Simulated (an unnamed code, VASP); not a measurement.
# GaN: VASP beside the unnamed code, part 2 of 2

One calculation is typed for both programs; each brings its own data sets. How far apart do they land? The structure shown comes from an earlier run, which isn't shown and may have moved the atoms alone.

VASP 6.6.1 and the unnamed code.

So far: Starting point; the unnamed code: elastic constants, PBEsol.

## (3) VASP: elastic constants, PBEsol

Level of this step: PBEsol; plane waves and PAW (Ga_d, N) (VASP).

The same cell, functional, mesh and smearing now go to VASP, with its own data sets.

Lines of VASP's logs that name or quote its potential files are left out.

The input, INCAR:

```
SYSTEM = GaN
PREC = Accurate
ENCUT = 600
EDIFF = 1E-08
NELM = 120
ISMEAR = 0
SIGMA = 0.02
LREAL = .FALSE.
ALGO = Normal
GGA = PS
NBANDS = 24
LORBIT = 11
LWAVE = .FALSE.
LCHARG = .FALSE.
ISIF = 3
IBRION = 6
NFREE = 2
POTIM = 0.015
NSW = 1
LASPH = .TRUE.
GGA_COMPAT = .FALSE.
EFERMI = MIDGAP
KPAR = 2
```

The input, POSCAR:

```
GaN
1.0
    3.1825966139      0.0000000000      0.0000000000
   -1.5912983070      2.7562095177      0.0000000000
    0.0000000000      0.0000000000      5.1853449087
Ga N
2 2
Direct
    0.3333333334      0.6666666668      0.0041917453
    0.6666666668      0.3333333334      0.5041917453
    0.3333333334      0.6666666668      0.3808082547
    0.6666666668      0.3333333334      0.8808082547
```

The input, KPOINTS:

```
Automatic mesh
0
Gamma
9 9 6
0 0 0
```

Potentials, in the order of the species: Ga_d and N (PBE family, release 64).

On the command line:

```
mpirun -np 2 vasp_std
```

Numbers of over 12 decimals in the logs are rounded to 6 here.

Log:

```text
[banner, memory and clock lines left out]
running    2 mpi-ranks, on    1 nodes
 distrk:  each k-point on    1 cores,    2 groups
 distr:  one band on    1 cores,    1 groups

 POSCAR found type information on POSCAR GaN
 POSCAR found :  2 types and       4 ions
|                                                                             |
|               ----> ADVICE to this user running VASP <----                  |
|                                                                             |
|     You enforced a specific xc type in the INCAR file but a different       |
|     [... a line on the potential file left out ...]
|     I HOPE YOU KNOW WHAT YOU ARE DOING!                                     |
|                                                                             |

 LDA part: xc-table for (Slater+PW92), standard interpolation
 POSCAR, INCAR and KPOINTS ok, starting setup
 FFT: planning ... GRIDC
 FFT: planning ... GRID_SOFT
 FFT: planning ... GRID
 WAVECAR not read
 entering main loop
       N       E                     dE             d eps       ncg     rms          rms(c)
DAV:   1     0.284822714430E+03    0.28482E+03   -0.19618E+04  2536   0.306E+03
DAV:   2     0.484390397881E+01   -0.27998E+03   -0.26678E+03  2560   0.552E+02
DAV:   3    -0.287896646034E+02   -0.33634E+02   -0.33351E+02  2728   0.152E+02
DAV:   4    -0.298962271416E+02   -0.11066E+01   -0.11044E+01  2896   0.310E+01
DAV:   5    -0.299165176157E+02   -0.20290E-01   -0.20280E-01  2768   0.375E+00    0.102E+01
DAV:   6    -0.262435461922E+02    0.36730E+01   -0.10946E+01  3992   0.533E+01    0.301E+00
DAV:   7    -0.263162066325E+02   -0.72660E-01   -0.14634E+00  2456   0.978E+00    0.262E+00
DAV:   8    -0.262957687951E+02    0.20438E-01   -0.24697E-01  3904   0.680E+00    0.103E+00
DAV:   9    -0.262713373270E+02    0.24431E-01   -0.95516E-02  3856   0.511E+00    0.306E-01
DAV:  10    -0.262721668633E+02   -0.82954E-03   -0.52579E-03  2608   0.702E-01    0.103E-01
DAV:  11    -0.262720035836E+02    0.16328E-03   -0.11207E-03  3640   0.604E-01    0.265E-02
DAV:  12    -0.262720148493E+02   -0.11266E-04   -0.11823E-04  2488   0.832E-02    0.248E-02
DAV:  13    -0.262720136299E+02    0.12194E-05   -0.25405E-05  3920   0.675E-02    0.142E-02
DAV:  14    -0.262720131038E+02    0.52608E-06   -0.43028E-06  3096   0.204E-02    0.711E-03
DAV:  15    -0.262720130778E+02    0.25959E-07   -0.39867E-07  3048   0.437E-03    0.450E-03
DAV:  16    -0.262720130885E+02   -0.10645E-07   -0.85014E-08  3616   0.273E-03    0.188E-03
DAV:  17    -0.262720131068E+02   -0.18389E-07   -0.47887E-08  2824   0.186E-03    0.312E-04
DAV:  18    -0.262720131139E+02   -0.70058E-08   -0.10030E-08  1568   0.786E-04
   1 F= -.26272013E+02 E0= -.26272013E+02  d E =0.000000E+00
[... from here on, the cycles between the ionic steps are left out ...]
   2 F= -.26257987E+02 E0= -.26257987E+02  d E =0.000000E+00
  13 F= -.26268589E+02 E0= -.26268589E+02  d E =0.000000E+00
  14 F= -.26270553E+02 E0= -.26270553E+02  d E =0.000000E+00
  15 F= -.26270553E+02 E0= -.26270553E+02  d E =0.000000E+00
  16 F= -.26269764E+02 E0= -.26269764E+02  d E =0.000000E+00
  17 F= -.26269848E+02 E0= -.26269848E+02  d E =0.000000E+00
  18 F= -.26270530E+02 E0= -.26270530E+02  d E =0.000000E+00
  19 F= -.26270530E+02 E0= -.26270530E+02  d E =0.000000E+00
  20 F= -.26270082E+02 E0= -.26270082E+02  d E =0.000000E+00
 Finite differences progress:
  Degree of freedom:  10/ 10
  Displacement:        1/  2
  Total:              19/ 20
 bond charge predicted
       N       E                     dE             d eps       ncg     rms          rms(c)
DAV:   1    -0.262670481203E+02    0.30340E-02   -0.31309E+00  3088   0.978E+00    0.199E-01
DAV:   2    -0.262703094121E+02   -0.32613E-02   -0.50279E-02  3912   0.327E+00    0.114E-01
DAV:   3    -0.262699988623E+02    0.31055E-03   -0.27848E-03  3312   0.541E-01    0.412E-02
DAV:   4    -0.262700022572E+02   -0.33949E-05   -0.47063E-04  3696   0.183E-01    0.171E-02
DAV:   5    -0.262700014655E+02    0.79167E-06   -0.24549E-05  3584   0.982E-02    0.107E-02
DAV:   6    -0.262700011620E+02    0.30349E-06   -0.48074E-06  3920   0.229E-02    0.286E-03
DAV:   7    -0.262700012046E+02   -0.42582E-07   -0.58691E-07  3296   0.879E-03    0.679E-04
DAV:   8    -0.262700012161E+02   -0.11527E-07   -0.93441E-08  4480   0.746E-03    0.316E-04
DAV:   9    -0.262700012167E+02   -0.53842E-09   -0.82250E-09  1832   0.189E-03
  21 F= -.26270001E+02 E0= -.26270001E+02  d E =0.000000E+00
 Finite differences progress:
  Degree of freedom:  10/ 10
  Displacement:        2/  2
  Total:              20/ 20
```

OUTCAR, selected parts (step 3):

```text
ion  position               nearest neighbor table
   1  0.333  0.667  0.004-   4 1.95   4 1.95   4 1.95   3 1.95
   2  0.667  0.333  0.504-   3 1.95   3 1.95   3 1.95   4 1.95
   3  0.333  0.667  0.381-   2 1.95   2 1.95   2 1.95   1 1.95
   4  0.667  0.333  0.881-   1 1.95   1 1.95   1 1.95   2 1.95

  LATTYP: Found a hexagonal cell.
 ALAT       =     3.1825966139
 C/A-ratio  =     1.6292812247

 Subroutine GETGRP returns: Found 12 space group operations
 (whereof  6 operations were pure point group operations)

The static configuration has the point symmetry C_3v.
 The point group associated with its full space group is C_6v.

 Found     48 irreducible k-points:

   k-points           NKPTS =     48   k-points in BZ     NKDIM =     48   number of bands    NBANDS=     24

   dimension x,y,z NGX =    28 NGY =   28 NGZ =   42
   dimension x,y,z NGXF=    56 NGYF=   56 NGZF=   84

   ENCUT  =  600.0 eV  44.10 Ry    6.64 a.u.   6.36  6.36 10.36*2*pi/ulx,y,z

   NELECT =      36.0000    total number of electrons

 k-points in reciprocal lattice and weights: Automatic mesh
   0.00000000  0.00000000  0.00000000       0.002
   0.11111111 -0.00000000  0.00000000       0.012
   0.22222222 -0.00000000  0.00000000       0.012
   0.33333333  0.00000000  0.00000000       0.012
   0.44444444 -0.00000000  0.00000000       0.012
   0.11111111  0.11111111  0.00000000       0.012
   0.22222222  0.11111111  0.00000000       0.025
   0.33333333  0.11111111  0.00000000       0.025
   0.44444444  0.11111111  0.00000000       0.012
[...]
0.33333333  0.22222222  0.50000000       0.025
   0.33333333  0.33333333  0.50000000       0.004

 average (electrostatic) potential at core
       1 -63.2539       2 -63.2740       3 -62.0964       4 -62.1014

 E-fermi :   6.1860

 k-point     1 :       0.0000    0.0000    0.0000
  band No.  band energies     occupation
    ...
     14       4.1869      2.00000
     15       4.1869      2.00000
     16       5.1749      2.00000
     17       5.2440      2.00000
     18       5.2440      2.00000
     19       7.1280      0.00000
     20       9.4607      0.00000
     21      14.3435      0.00000
     22      15.0569      0.00000
     23      15.0569      0.00000
    ...

 k-point     2 :       0.1111   -0.0000    0.0000
  band No.  band energies     occupation
    ...
     14       3.3109      2.00000
     15       3.9334      2.00000
     16       4.2596      2.00000
     17       5.0506      2.00000
     18       5.1337      2.00000
     19       8.0181      0.00000
     20      10.1815      0.00000
     21      13.9240      0.00000
     22      14.3588      0.00000
     23      15.3642      0.00000
    ...

 k-point     3 :       0.2222   -0.0000    0.0000
  band No.  band energies     occupation
    ...
     14       1.6035      2.00000
     15       2.7363      2.00000
     16       3.3733      2.00000
     17       4.6416      2.00000
     18       4.8343      2.00000
     19       9.2293      0.00000
     20      11.0902      0.00000
     21      12.7437      0.00000
     22      13.7878      0.00000
     23      15.3587      0.00000
    ...

[...]
...
     14       2.2551      2.00000
     15       2.8466      2.00000
     16       3.6877      2.00000
     17       4.7923      2.00000
     18       4.7965      2.00000
     19       8.9825      0.00000
     20      11.1329      0.00000
     21      13.3409      0.00000
     22      13.3839      0.00000
     23      15.6918      0.00000
    ...

  Total       -0.1852707     -0.1852707      0.0557793      0.0000000      0.0000000     -0.0000000
  in kB       -6.5259809     -6.5259809      1.9647712      0.0000000      0.0000000     -0.0000000
  external PRESSURE =      -3.6957302 kB  Pullay stress =       0.0000000 kB

  energy-cutoff  :      600.00
  volume of cell :       45.49
      direct lattice vectors                 reciprocal lattice vectors
     3.182596614  0.000000000  0.000000000     0.314208843  0.181408560  0.000000000
    -1.591298307  2.756209518  0.000000000     0.000000000  0.362817120  0.000000000
     0.000000000  0.000000000  5.185344909     0.000000000  0.000000000  0.192851202

 POSITION                                       TOTAL-FORCE (eV/Angst)
 -----------------------------------------------------------------------------------
     -0.00000      1.83747      0.02174         0.000000     -0.000000     -0.107194
      1.59130      0.91874      2.61441        -0.000000      0.000000     -0.073328
     -0.00000      1.83747      1.95962        -0.000000     -0.000000      0.270288
      1.59130      0.91874      4.56729        -0.000000      0.000000     -0.089766
 -----------------------------------------------------------------------------------
    total drift:                               -0.000000     -0.000001      0.000514

  FREE ENERGIE OF THE ION-ELECTRON SYSTEM (eV)
  ---------------------------------------------------
  free  energy   TOTEN  =       -26.2700012167 eV

  energy  without entropy=      -26.2700012167  energy(sigma->0) =      -26.27000122

  SYMMETRIZED ELASTIC MODULI (kBar)
 Direction    XX          YY          ZZ          XY          YZ          ZX
 --------------------------------------------------------------------------------
 XX        4041.8013    987.4014    605.4845     -0.0000      0.0000      0.0000
 YY         987.4014   4041.8013    605.4845     -0.0000      0.0000      0.0000
 ZZ         605.4845    605.4845   4400.8081     -0.0000      0.0000      0.0000
 XY          -0.0000     -0.0000     -0.0000   1527.1999      0.0000      0.0000
 YZ           0.0000      0.0000      0.0000      0.0000   1074.6144     -0.0000
 ZX           0.0000     -0.0000      0.0000      0.0000     -0.0000   1074.6147
 --------------------------------------------------------------------------------

 Eigenvectors and eigenvalues of the dynamical matrix
 ----------------------------------------------------

   1 f  =   20.281445 THz   127.432079 2PiTHz  676.516192 cm-1    83.877280 meV
             X         Y         Z           dx          dy          dz
     -0.000000  1.837473  0.021736     0.000000    0.000000    0.033632
      1.591298  0.918737  2.614408     0.000000    0.000000   -0.033632
     -0.000000  1.837473  1.974622     0.000000    0.000000   -0.706307
      1.591298  0.918737  4.567295    -0.000000   -0.000000    0.706307

   2 f  =   16.476031 THz   103.521959 2PiTHz  549.581252 cm-1    68.139360 meV
             X         Y         Z           dx          dy          dz
     -0.000000  1.837473  0.021736     0.078992   -0.230166    0.000000
      1.591298  0.918737  2.614408    -0.078992    0.230166    0.000000
     -0.000000  1.837473  1.974622     0.215516   -0.627963    0.000000
      1.591298  0.918737  4.567295    -0.215516    0.627963    0.000000

   3 f  =   16.476031 THz   103.521959 2PiTHz  549.581252 cm-1    68.139360 meV
             X         Y         Z           dx          dy          dz
     -0.000000  1.837473  0.021736     0.230166    0.078992   -0.000000
      1.591298  0.918737  2.614408    -0.230166   -0.078992    0.000000
     -0.000000  1.837473  1.974622     0.627963    0.215516   -0.000000
      1.591298  0.918737  4.567295    -0.627963   -0.215516   -0.000000

   4 f  =   16.214557 THz   101.879069 2PiTHz  540.859416 cm-1    67.057991 meV
             X         Y         Z           dx          dy          dz
     -0.000000  1.837473  0.021736     0.093890   -0.273573    0.000000
      1.591298  0.918737  2.614408     0.093890   -0.273573    0.000000
     -0.000000  1.837473  1.974622    -0.209455    0.610304    0.000000
      1.591298  0.918737  4.567295    -0.209455    0.610304    0.000000

   5 f  =   16.214557 THz   101.879069 2PiTHz  540.859416 cm-1    67.057991 meV
             X         Y         Z           dx          dy          dz
     -0.000000  1.837473  0.021736     0.273573    0.093890   -0.000000
      1.591298  0.918737  2.614408     0.273573    0.093890    0.000000
     -0.000000  1.837473  1.974622    -0.610304   -0.209455   -0.000000
      1.591298  0.918737  4.567295    -0.610304   -0.209455   -0.000000

   6 f  =   15.547874 THz    97.690175 2PiTHz  518.621262 cm-1    64.300813 meV
             X         Y         Z           dx          dy          dz
     -0.000000  1.837473  0.021736    -0.000000   -0.000000    0.289139
      1.591298  0.918737  2.614408    -0.000000   -0.000000    0.289139
     -0.000000  1.837473  1.974622     0.000000    0.000000   -0.645290
      1.591298  0.918737  4.567295     0.000000    0.000000   -0.645290

   7 f  =    9.817703 THz    61.686445 2PiTHz  327.483307 cm-1    40.602737 meV
             X         Y         Z           dx          dy          dz
     -0.000000  1.837473  0.021736     0.000000    0.000000   -0.706307
      1.591298  0.918737  2.614408    -0.000000    0.000000    0.706307
     -0.000000  1.837473  1.974622    -0.000000   -0.000000   -0.033632
      1.591298  0.918737  4.567295     0.000000   -0.000000    0.033632

   8 f  =    4.103579 THz    25.783549 2PiTHz  136.880673 cm-1    16.971033 meV
             X         Y         Z           dx          dy          dz
     -0.000000  1.837473  0.021736     0.215511   -0.627964   -0.000000
      1.591298  0.918737  2.614408    -0.215511    0.627964   -0.000000
     -0.000000  1.837473  1.974622    -0.078991    0.230166   -0.000000
      1.591298  0.918737  4.567295     0.078991   -0.230166   -0.000000

   9 f  =    4.103579 THz    25.783549 2PiTHz  136.880673 cm-1    16.971033 meV
             X         Y         Z           dx          dy          dz
     -0.000000  1.837473  0.021736    -0.627964   -0.215511   -0.000000
      1.591298  0.918737  2.614408     0.627964    0.215511    0.000000
     -0.000000  1.837473  1.974622     0.230166    0.078991    0.000000
      1.591298  0.918737  4.567295    -0.230166   -0.078991    0.000000

  10 f/i=    0.000533 THz     0.003350 2PiTHz    0.017786 cm-1     0.002205 meV
             X         Y         Z           dx          dy          dz
     -0.000000  1.837473  0.021736     0.000000   -0.000000   -0.645290
      1.591298  0.918737  2.614408     0.000000   -0.000000   -0.645290
     -0.000000  1.837473  1.974622     0.000000   -0.000000   -0.289139
      1.591298  0.918737  4.567295     0.000000   -0.000000   -0.289139

  11 f/i=    0.001892 THz     0.011891 2PiTHz    0.063126 cm-1     0.007827 meV
             X         Y         Z           dx          dy          dz
     -0.000000  1.837473  0.021736    -0.314470    0.563428   -0.000000
      1.591298  0.918737  2.614408    -0.314470    0.563428   -0.000000
     -0.000000  1.837473  1.974622    -0.140964    0.252561   -0.000000
      1.591298  0.918737  4.567295    -0.140964    0.252561   -0.000000

  12 f/i=    0.001892 THz     0.011891 2PiTHz    0.063126 cm-1     0.007827 meV
             X         Y         Z           dx          dy          dz
     -0.000000  1.837473  0.021736    -0.563428   -0.314470    0.000000
      1.591298  0.918737  2.614408    -0.563428   -0.314470    0.000000
     -0.000000  1.837473  1.974622    -0.252561   -0.140964    0.000000
      1.591298  0.918737  4.567295    -0.252561   -0.140964    0.000000

 ELASTIC MODULI CONTR FROM IONIC RELAXATION (kBar)
 Direction    XX          YY          ZZ          XY          YZ          ZX
 --------------------------------------------------------------------------------
 XX        -599.7660    279.7714    302.4468      0.0000      0.0000     -0.0000
 YY         279.7714   -599.7660    302.4468      0.0000     -0.0000      0.0000
 ZZ         302.4468    302.4468   -571.7225     -0.0000     -0.0000     -0.0000
 XY           0.0000      0.0000     -0.0000   -439.7687      0.0000     -0.0000
 YZ           0.0000     -0.0000     -0.0000      0.0000   -158.1641      0.0000
 ZX          -0.0000      0.0000     -0.0000     -0.0000      0.0000   -158.1657
 --------------------------------------------------------------------------------

 TOTAL ELASTIC MODULI (kBar)
 Direction    XX          YY          ZZ          XY          YZ          ZX
 --------------------------------------------------------------------------------
 XX        3442.0353   1267.1728    907.9313     -0.0000      0.0000     -0.0000
 YY        1267.1728   3442.0353    907.9313     -0.0000     -0.0000      0.0000
 ZZ         907.9313    907.9313   3829.0857     -0.0000     -0.0000     -0.0000
 XY          -0.0000     -0.0000     -0.0000   1087.4312      0.0000     -0.0000
 YZ           0.0000     -0.0000     -0.0000      0.0000    916.4502     -0.0000
 ZX          -0.0000      0.0000     -0.0000     -0.0000     -0.0000    916.4489
 --------------------------------------------------------------------------------

 total charge
# of ion       s       p       d       tot
------------------------------------------
    1        0.790   0.908  10.183  11.882
    2        0.790   0.908  10.183  11.882
    3        1.214   2.502   0.000   3.717
    4        1.214   2.502   0.000   3.717
--------------------------------------------------
tot          4.009   6.821  20.367  31.196
```

Levels, forces or a CONTCAR printed for this step are those of its last displaced cell, not of the structure at rest.

## (4) Differences

Known differences besides the potentials themselves: the cutoff is 420 eV in the unnamed code and 600 eV in VASP; the unnamed code makes its cores anew for this functional, VASP keeps those of its PBE data sets; VASP takes each elastic constant from one size of strain, the unnamed code from those that its log lists. Total energies have different zeros and are not compared.

Both answers:

| quantity | unnamed code | VASP | difference |
| --- | --- | --- | --- |
| C11 (GPa) | 344.3 | 344.2 | +0.04 % |
| C22 (GPa) | 344.3 | 344.2 | +0.04 % |
| C33 (GPa) | 381.9 | 382.9 | -0.27 % |
| C12 (GPa) | 128.1 | 126.7 | +1.09 % |
| C13 (GPa) | 92.7 | 90.8 | +2.08 % |
| C23 (GPa) | 92.7 | 90.8 | +2.08 % |
| C44 (GPa) | 91.5 | 91.7 | -0.15 % |
| C55 (GPa) | 91.5 | 91.6 | -0.13 % |
| C66 (GPa) | 108.1 | 108.7 | -0.57 % |

## (5) Results

- difference in C13 (elastic constants, PBEsol): 2.1 %

What this shows: The difference in C13 is 2.1 % (elastic constants, PBEsol), within the 5 % picked in this series as the mark of a large difference. How closely two codes agree says nothing of how well the functional describes the real material.

[Lines on the potential files, build, host, timing and source positions are cut from VASP's logs without a mark.]

[Logs are printed without paths, hosts, clocks, repeated set-up lines and the standing remarks that a program may print on its own settings, such as how far it seeks lower states.]

[Hosts, paths, dates, database ids (printed as entryN), source tags and the programs' standing remarks are cut or masked in the printed files.]

[VASP runs that did not converge can be left out without a line of their own.]
